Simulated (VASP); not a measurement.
# ZrSiRu (P-62m) in VASP: single point with r2SCAN

Aim: the single point of ZrSiRu with r2SCAN.

All numbers are computed with VASP 6.6.1; they aren't measurements. Logs are shortened: lines on timing, memory, paths and dates and some standing lists are left out, and cuts for length are marked.

## 1. The cell of the first run

It takes space group P-62m (No. 189, hexagonal). Conventional cell: a = 6.550 Å, b = 6.550 Å, c = 3.614 Å, α = 90.00°, β = 90.00°, γ = 120.00°. Within 3.9 Å of Zr (site symmetry m2m) lie 6 Si at 2.67 to 3.83 Å and 6 Ru at 2.87 to 2.98 Å and 6 Zr at 3.42 to 3.61 Å. Si (site symmetry -62m) has 6 Ru at 2.42 Å and 3 Zr at 2.72 Å within 3.2 Å. Si (site symmetry -6) has 3 Ru at 2.52 Å and 6 Zr at 2.67 Å within 3.3 Å. Within 3.2 Å of Ru (site symmetry m2m) lie 4 Si at 2.42 to 2.52 Å and 2 Ru at 2.78 Å and 6 Zr at 2.87 to 2.98 Å.

## 2. Single point, r2SCAN (14.92 Å³/atom)

POSCAR

```
ZrSiRu
1.0
    6.5501768616      0.0000000000      0.0000000000
   -3.2750884308      5.6726195614      0.0000000000
    0.0000000000      0.0000000000      3.6135659736
Zr Si Ru
3 3 3
Direct
    0.5854672040      0.0000000000      0.5000000000
    0.4145327960      0.4145327960      0.5000000000
    0.0000000000      0.5854672040      0.5000000000
    0.0000000000      0.0000000000      0.5000000000
    0.3333333333      0.6666666667      0.0000000000
    0.6666666667      0.3333333333      0.0000000000
    0.2452560291      0.0000000000      0.0000000000
    0.7547439709      0.7547439709      0.0000000000
    0.0000000000      0.2452560291      0.0000000000
```

INCAR.step1

```
SYSTEM = ZrSiRu
PREC = Accurate
ENCUT = 520
ISMEAR = 0
SIGMA = 0.1
LREAL = .False.
LASPH = .True.
NELM = 100
NBANDS = 55
GGA = PE
ALGO = Normal
EDIFF = 1E-4
LWAVE = .True.
LCHARG = .False.
```

INCAR.step2

```
SYSTEM = ZrSiRu
PREC = Accurate
ENCUT = 520
EDIFF = 1E-7
ISMEAR = 0
SIGMA = 0.1
LREAL = .False.
LASPH = .True.
NELM = 100
ALGO = Normal
ISIF = 2
LWAVE = .False.
LCHARG = .False.
METAGGA = R2SCAN
LMIXTAU = .True.
NBANDS = 55
ISTART = 1
```

KPOINTS

```
Automatic mesh
0
Gamma
  6 6 10
  0 0 0
```

Potentials or basis: VASP PAW PBE potentials, release 64 (Zr_sv, Si, Ru_pv).

On the command line:

```sh
cat potpaw_PBE.64/Zr_sv/POTCAR potpaw_PBE.64/Si/POTCAR potpaw_PBE.64/Ru_pv/POTCAR > POTCAR
cp INCAR.step1 INCAR
mpirun -np 1 vasp_std > vasp.out
cp INCAR.step2 INCAR
mpirun -np 1 vasp_std > vasp.out
```

OUTCAR:

```text
SYSTEM = ZrSiRu
   PREC = Accurate
   ENCUT = 520
   EDIFF = 1E-7
   ISMEAR = 0
   LREAL = .False.
   LASPH = .True.
   NELM = 100
   ISIF = 2
   METAGGA = R2SCAN
   ISTART = 1

 ion  position               nearest neighbor table
   1  0.585  0.000  0.500-   6 2.67   6 2.67   5 2.67   5 2.67   4 2.72   7 2.87   7 2.87   9 2.98
                             8 2.98   8 2.98   9 2.98   3 3.42   2 3.42   2 3.42   3 3.42
   2  0.415  0.415  0.500-   5 2.67   5 2.67   6 2.67   6 2.67   4 2.72   8 2.87   8 2.87   7 2.98
                             7 2.98   9 2.98   9 2.98   1 3.42   1 3.42   3 3.42   3 3.42
   3  0.000  0.585  0.500-   5 2.67   5 2.67   6 2.67   6 2.67   4 2.72   9 2.87   9 2.87   7 2.98
                             7 2.98   8 2.98   8 2.98   1 3.42   1 3.42   2 3.42   2 3.42
   4  0.000  0.000  0.500-   8 2.42   9 2.42   8 2.42   9 2.42   7 2.42   7 2.42   2 2.72   3 2.72
                             1 2.72
   5  0.333  0.667  0.000-   7 2.52   9 2.52   8 2.52   3 2.67   3 2.67   1 2.67   1 2.67   2 2.67
                             2 2.67
   6  0.667  0.333  0.000-   9 2.52   7 2.52   8 2.52   1 2.67   1 2.67   3 2.67   3 2.67   2 2.67
                             2 2.67
   7  0.245  0.000  0.000-   4 2.42   4 2.42   5 2.52   6 2.52   9 2.78   8 2.78   1 2.87   1 2.87
                             3 2.98   2 2.98   3 2.98   2 2.98
   8  0.755  0.755  0.000-   4 2.42   4 2.42   6 2.52   5 2.52   9 2.78   7 2.78   2 2.87   2 2.87
                             1 2.98   1 2.98   3 2.98   3 2.98
   9  0.000  0.245  0.000-   4 2.42   4 2.42   6 2.52   5 2.52   8 2.78   7 2.78   3 2.87   3 2.87
                             1 2.98   1 2.98   2 2.98   2 2.98

  LATTYP: Found a hexagonal cell.
 ALAT       =     6.5501768616
 C/A-ratio  =     0.5516745654

  Lattice vectors:

 A1 = (   6.5501768616,   0.0000000000,   0.0000000000)
 A2 = (  -3.2750884308,   5.6726195614,   0.0000000000)
 A3 = (   0.0000000000,   0.0000000000,   3.6135659736)

Analysis of symmetry for initial positions (statically):
=====================================================================
 Subroutine PRICEL returns:
 Original cell was already a primitive cell.

 Routine SETGRP: Setting up the symmetry group for a
 hexagonal supercell.

 Subroutine GETGRP returns: Found 12 space group operations
 (whereof 12 operations were pure point group operations)
 out of a pool of 24 trial point group operations.

The static configuration has the point symmetry D_3h.

Analysis of symmetry for dynamics (positions and initial velocities):
=====================================================================
 Subroutine PRICEL returns:
 Original cell was already a primitive cell.

 Routine SETGRP: Setting up the symmetry group for a
 hexagonal supercell.

 Subroutine GETGRP returns: Found 12 space group operations
 (whereof 12 operations were pure point group operations)
 out of a pool of 24 trial point group operations.

The dynamic configuration has the point symmetry D_3h.

 Subroutine INISYM returns: Found 12 space group operations
 (whereof 12 operations are pure point group operations),
 and found     1 'primitive' translations

----------------------------------------------------------------------------------------

                                     Primitive cell

  volume of cell :     134.2680

  direct lattice vectors                    reciprocal lattice vectors
     6.550176862  0.000000000  0.000000000     0.152667633  0.088142699  0.000000000
    -3.275088431  5.672619561  0.000000000     0.000000000  0.176285399  0.000000000
     0.000000000  0.000000000  3.613565974     0.000000000  0.000000000  0.276734950

  length of vectors
     6.550176862  6.550176862  3.613565974     0.176285399  0.176285399  0.276734950

  position of ions in fractional coordinates (direct lattice)
     0.585467204  0.000000000  0.500000000
     0.414532796  0.414532796  0.500000000
     0.000000000  0.585467204  0.500000000
     0.000000000  0.000000000  0.500000000
     0.333333333  0.666666667  0.000000000
     0.666666667  0.333333333  0.000000000
     0.245256029  0.000000000  0.000000000
     0.754743971  0.754743971  0.000000000
     0.000000000  0.245256029  0.000000000

  ion indices of the primitive-cell ions
   primitive index   ion index
                 1           1
                 2           2
                 3           3
                 4           4
                 5           5
                 6           6
                 7           7
                 8           8
                 9           9

----------------------------------------------------------------------------------------

 KPOINTS: Automatic mesh

Automatic generation of k-mesh.
 Grid dimensions read from file:
 generate k-points for:    6    6   10

 Generating k-lattice:

  Cartesian coordinates                     Fractional coordinates (reciprocal lattice)
     0.025444606  0.014690450  0.000000000     0.166666667  0.000000000  0.000000000
     0.000000000  0.029380900  0.000000000     0.000000000  0.166666667  0.000000000
     0.000000000  0.000000000  0.027673495     0.000000000  0.000000000  0.100000000

  Length of vectors
     0.029380900  0.029380900  0.027673495

  Shift w.r.t. Gamma in fractional coordinates (k-lattice)
     0.000000000  0.000000000  0.000000000

 Subroutine IBZKPT returns following result:
 ===========================================

 Found     42 irreducible k-points:

 Following reciprocal coordinates:
            Coordinates               Weight
  0.000000  0.000000  0.000000      1.000000
  0.166667  0.000000  0.000000      6.000000
  0.333333  0.000000  0.000000      6.000000
  0.500000  0.000000  0.000000      3.000000
  0.166667  0.166667  0.000000      6.000000
  0.333333  0.166667  0.000000     12.000000
[... 16 lines left out ...]
  0.166667  0.000000  0.300000     12.000000
  0.333333  0.000000  0.300000     12.000000
 [... further k-points ...]
   k-points           NKPTS =     42   k-points in BZ     NKDIM =     42   number of bands    NBANDS=     55
   number of dos      NEDOS =    301   number of ions     NIONS =      9
   total plane-waves  NPLWV =  70000
   dimension x,y,z NGX =    50 NGY =   50 NGZ =   28
   dimension x,y,z NGXF=   100 NGYF=  100 NGZF=   56
   ions per type =               3   3   3
   NGX,Y,Z   is equivalent  to a cutoff of  12.69, 12.69, 12.88 a.u.
   NGXF,Y,Z  is equivalent  to a cutoff of  25.38, 25.38, 25.76 a.u.
 SYSTEM =  ZrSiRu
   PREC   = accura    normal or accurate (medium, high low for compatibility)
   ISTART =      1    job   : 0-new  1-cont  2-samecut
   ICHARG =      0    charge: 1-file 2-atom 10-const
   ISPIN  =      1    spin polarized calculation?
   LNONCOLLINEAR =      F non collinear calculations
   LSORBIT =      F    spin-orbit coupling
   LASPH  =      T    aspherical Exc in radial PAW
   ENCUT  =  520.0 eV  38.22 Ry    6.18 a.u.  12.18 12.18  6.72*2*pi/ulx,y,z
   NELM   =    100;   NELMIN=  2; NELMDL=  0     # of ELM steps
   EDIFF  = 0.1E-06   stopping-criterion for ELM
   LREAL  =      F    real-space projection
   EDIFFG = 0.1E-05   stopping-criterion for IOM
   NSW    =      0    number of steps for IOM
   IBRION =     -1    ionic relax: 0-MD 1-quasi-New 2-CG
   NFREE  =      0    steps in history (QN), initial steepest desc. (CG)
   ISIF   =      2    stress and relaxation
   ISYM   =      2    0-nonsym 1-usesym 2-fastsym
   POTIM  = 0.5000    time-step for ionic-motion
   TEBEG  =    0.0;   TEEND  =   0.0 temperature during run
   PSTRESS=    0.0 pullay stress
   NELECT =      90.0000    total number of electrons
   NUPDOWN=      -1.0000    fix difference up-down
   EMIN   =  10.00;   EMAX   =-10.00  energy-range for DOS
   EFERMI =   0.00;   METHOD = LEGACY
   ISMEAR =     0;   SIGMA  =   0.10  broadening in eV -4-tet -1-fermi 0-gaus
   EFERMI_NEDOS =   21; number of points for ismear=-14 and -15
   IALGO  =     38    algorithm
   IMIX   =      4    mixing-type and parameters
     AMIX     =   0.40;   BMIX     =  1.00
     AMIX_MAG =   1.60;   BMIX_MAG =  1.00
  volume/ion in A,a.u.               =      14.92       100.68
  Fermi-wavevector in a.u.,A,eV,Ry     =   1.432731  2.707470 27.928941  2.052719
  Thomas-Fermi vector in A             =   2.552327
   LORBIT       =      0    0 simple, 1 ext, 2 COOP (PROOUT), +10 PAW based schemes
   METAGGA = R2SCAN    functional components
   LHFCALC =     F    Hartree Fock is set to
   AEXX    =    0.0000 exact exchange contribution
   IVDW    =     0    specifies the selected vdW correction
   LEPSILON=     F    determine dielectric tensor
   LRPA    =     F    only Hartree local field effects (RPA)
 non-spin polarized calculation
 Gauss-broadening in eV      SIGMA  =   0.10
  energy-cutoff  :      520.00
  volume of cell :      134.27
 maximum number of plane-waves:      3638
 NGX is ok and might be reduce to    50
   NGX = 25   NGY = 25   NGZ = 13

 number of electron      90.0000004 magnetization

 Free energy of the ion-electron system (eV)
  ---------------------------------------------------
  ext. energy  EPLUGINS =         0.00000000
  ---------------------------------------------------
  free energy    TOTEN  =      -179.43523329 eV

  energy without entropy =     -179.40499490  energy(sigma->0) =     -179.42011409

 E-fermi :  11.8889     XC(G=0): -13.6175

 val. band max:       11.8759849465   @ k =   0.1667   0.1667   0.4000
 cond. band min:      11.8888652743   @ k =   0.3333   0.1667   0.4000
 fundamental gap:      0.0128803278
 Fermi energy:        11.8888546329

 k-point     1 :       0.0000    0.0000    0.0000
  band No.  band energies     occupation
      1     -38.4908      2.00000
      2     -38.4538      2.00000
      3     -38.4538      2.00000
      4     -32.3814      2.00000
      5     -32.1773      2.00000
      6     -32.1773      2.00000
[... 47 lines left out ...]
     54      14.7230      0.00000
     55      15.1205      0.00000

 k-point     2 :       0.1667    0.0000    0.0000
  band No.  band energies     occupation
      1     -38.4888      2.00000
      2     -38.4561      2.00000
      3     -38.4536      2.00000
      4     -32.3809      2.00000
      5     -32.1786      2.00000
      6     -32.1780      2.00000
[... 47 lines left out ...]
     54      14.9920      0.00000
     55      15.0332      0.00000

 k-point     3 :       0.3333    0.0000    0.0000
  band No.  band energies     occupation
      1     -38.4835      2.00000
      2     -38.4618      2.00000
      3     -38.4532      2.00000
      4     -32.3797      2.00000
      5     -32.1811      2.00000
      6     -32.1794      2.00000
[... 1152 lines left out ...]
 k-point    23 :       0.1667    0.0000    0.3000
  band No.  band energies     occupation
      1     -38.4813      2.00000
      2     -38.4462      2.00000
      3     -38.4439      2.00000
      4     -32.3785      2.00000
      5     -32.1803      2.00000
      6     -32.1799      2.00000
[... 47 lines left out ...]
     54      14.4074      0.00000
     55      14.7924      0.00000

 k-point    24 :       0.3333    0.0000    0.3000
  band No.  band energies     occupation
      1     -38.4752      2.00000
      2     -38.4523      2.00000
      3     -38.4440      2.00000
      4     -32.3778      2.00000
      5     -32.1807      2.00000
      6     -32.1798      2.00000
[... 47 lines left out ...]
     54      14.7841      0.00000
     55      15.5282      0.00000

 [... further k-points ...]

------------------------ aborting loop because EDIFF is reached ----------------------------------------

  FORCE on cell =-STRESS in cart. coord.  units (eV):
  Direction    XX          YY          ZZ          XY          YZ          ZX
  --------------------------------------------------------------------------------------
  -------------------------------------------------------------------------------------
  Total       12.2319667     12.2319667     12.1990999      0.0000000     -0.0000000      0.0000000
  in kB      145.9601163    145.9601163    145.5679264      0.0000000     -0.0000000      0.0000000
  external PRESSURE =     145.8293863 kB  Pullay stress =       0.0000000 kB

 VOLUME and BASIS-vectors are now :
 -----------------------------------------------------------------------------
  energy-cutoff  :      520.00
  volume of cell :      134.27
      direct lattice vectors                 reciprocal lattice vectors
     6.550176862  0.000000000  0.000000000     0.152667633  0.088142699  0.000000000
    -3.275088431  5.672619561  0.000000000     0.000000000  0.176285399  0.000000000
     0.000000000  0.000000000  3.613565974     0.000000000  0.000000000  0.276734950

 POSITION                                       TOTAL-FORCE (eV/Angst)
 -----------------------------------------------------------------------------------
      3.83491      0.00000      1.80678        -0.001153      0.000000      0.000000
      1.35763      2.35149      1.80678         0.000577      0.000999      0.000000
     -1.91746      3.32113      1.80678         0.000577     -0.000999     -0.000000
      0.00000      0.00000      1.80678        -0.000000      0.000000      0.000000
     -0.00000      3.78175      0.00000        -0.000000     -0.000000      0.000000
      3.27509      1.89087      0.00000         0.000000      0.000000      0.000000
      1.60647      0.00000      0.00000         0.033854      0.000000      0.000000
      2.47185      4.28138      0.00000        -0.016927     -0.029318      0.000000
     -0.80324      1.39124      0.00000        -0.016927      0.029318     -0.000000
 -----------------------------------------------------------------------------------
    total drift:                               -0.000023     -0.000040     -0.000000

  FREE ENERGIE OF THE ION-ELECTRON SYSTEM (eV)
  ---------------------------------------------------
  free  energy   TOTEN  =      -179.4352332918 eV

  energy  without entropy=     -179.4049948971  energy(sigma->0) =     -179.42011409
```

Wall time 12 min (1 thread of Intel Xeon Platinum 8559C (Emerald Rapids), shared host); peak memory 0.44 GiB.

Results:

* Free energy: -179.4352 eV
* Pressure: 14.6 GPa
* Largest force: 0.034 eV/Å
* Band gap on the k mesh: zero (bands 45 and 46 overlap by 1.52 eV)

Forces in eV/Å, atoms in the order of the input:
```
Zr  -0.001  0.000  0.000
Zr   0.001  0.001  0.000
Zr   0.001 -0.001  0.000
Si   0.000  0.000  0.000
Si   0.000  0.000  0.000
Si   0.000  0.000  0.000
Ru   0.034  0.000  0.000
Ru  -0.017 -0.029  0.000
Ru  -0.017  0.029  0.000
```

Caveat: the cell stands under pressure; the PAW data sets were made with another functional, which shifts forces and pressure a little.
